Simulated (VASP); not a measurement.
Wanted: the native input for a VASP 6.6.1 run.

```
Task                   : single point
Functional             : PBEsol
Potentials or basis    : VASP PAW PBE potentials, release 64 (K_sv, Na_pv, Cl)
Cutoff                 : 520 eV
k mesh                 : 6 × 6 × 6
Occupations            : gaussian, width 0.05 eV
Spin                   : no spin polarisation
Dipole correction      : no
Further INCAR settings : ALGO = Fast; EDIFF = 1e-07; NBANDS = 23
```

The structure of KNaCl2 lies in POSCAR:

```
KNaCl2
1.0
    2.0863204489      1.2045376728      6.9494889109
   -2.0863204489      1.2045376728      6.9494889109
    0.0000000000     -2.4090753456      6.9494889109
K Na Cl
1 1 2
Direct
    0.5000000000      0.5000000000      0.5000000000
    0.0000000000      0.0000000000      0.0000000000
    0.7404658000      0.7404658000      0.7404658000
    0.2595342000      0.2595342000      0.2595342000
```

The cell comes from a database or a generator and needn't be the stable form of this composition.

One way to write it, as run:

INCAR

```
SYSTEM = KNaCl2
PREC     = Accurate       ! precision mode
ENCUT    = 520            ! plane-wave cutoff, eV
EDIFF    = 1E-7           ! SCF threshold, eV
ISMEAR   = 0              ! smearing method
SIGMA    = 0.05           ! smearing width, eV
LREAL    = .False.        ! projectors in reciprocal space
LASPH    = .True.         ! aspherical terms in the spheres
NELM     = 60             ! most SCF steps
ALGO     = Fast           ! electronic algorithm
ISIF     = 2              ! what is computed and relaxed
LWAVE    = .False.        ! write WAVECAR
LCHARG   = .False.        ! write CHGCAR
GGA      = PS             ! functional
NBANDS   = 23             ! bands
```

KPOINTS

```
regular mesh
0
Gamma
  6 6 6
  0 0 0
```

Potentials or basis: VASP PAW PBE potentials, release 64 (K_sv, Na_pv, Cl).

Launch:

```console
$ cat potpaw_PBE.64/K_sv/POTCAR potpaw_PBE.64/Na_pv/POTCAR potpaw_PBE.64/Cl/POTCAR > POTCAR
$ mpirun -np 1 vasp_std > vasp.out
```

Results of the run:

| Item | Value |
| --- | --- |
| Pressure | -0.2 GPa |
| Largest force | 0.051 eV/Å |
| Band gap on the k mesh | 4.95 eV, direct |

Caveat: the PAW data sets were made with another functional, which shifts forces and pressure a little.

It took 5.7 min on 1 thread of Intel(R) Xeon(R) Platinum 8488C (Sapphire Rapids) (shared host), peak memory 0.46 GiB.
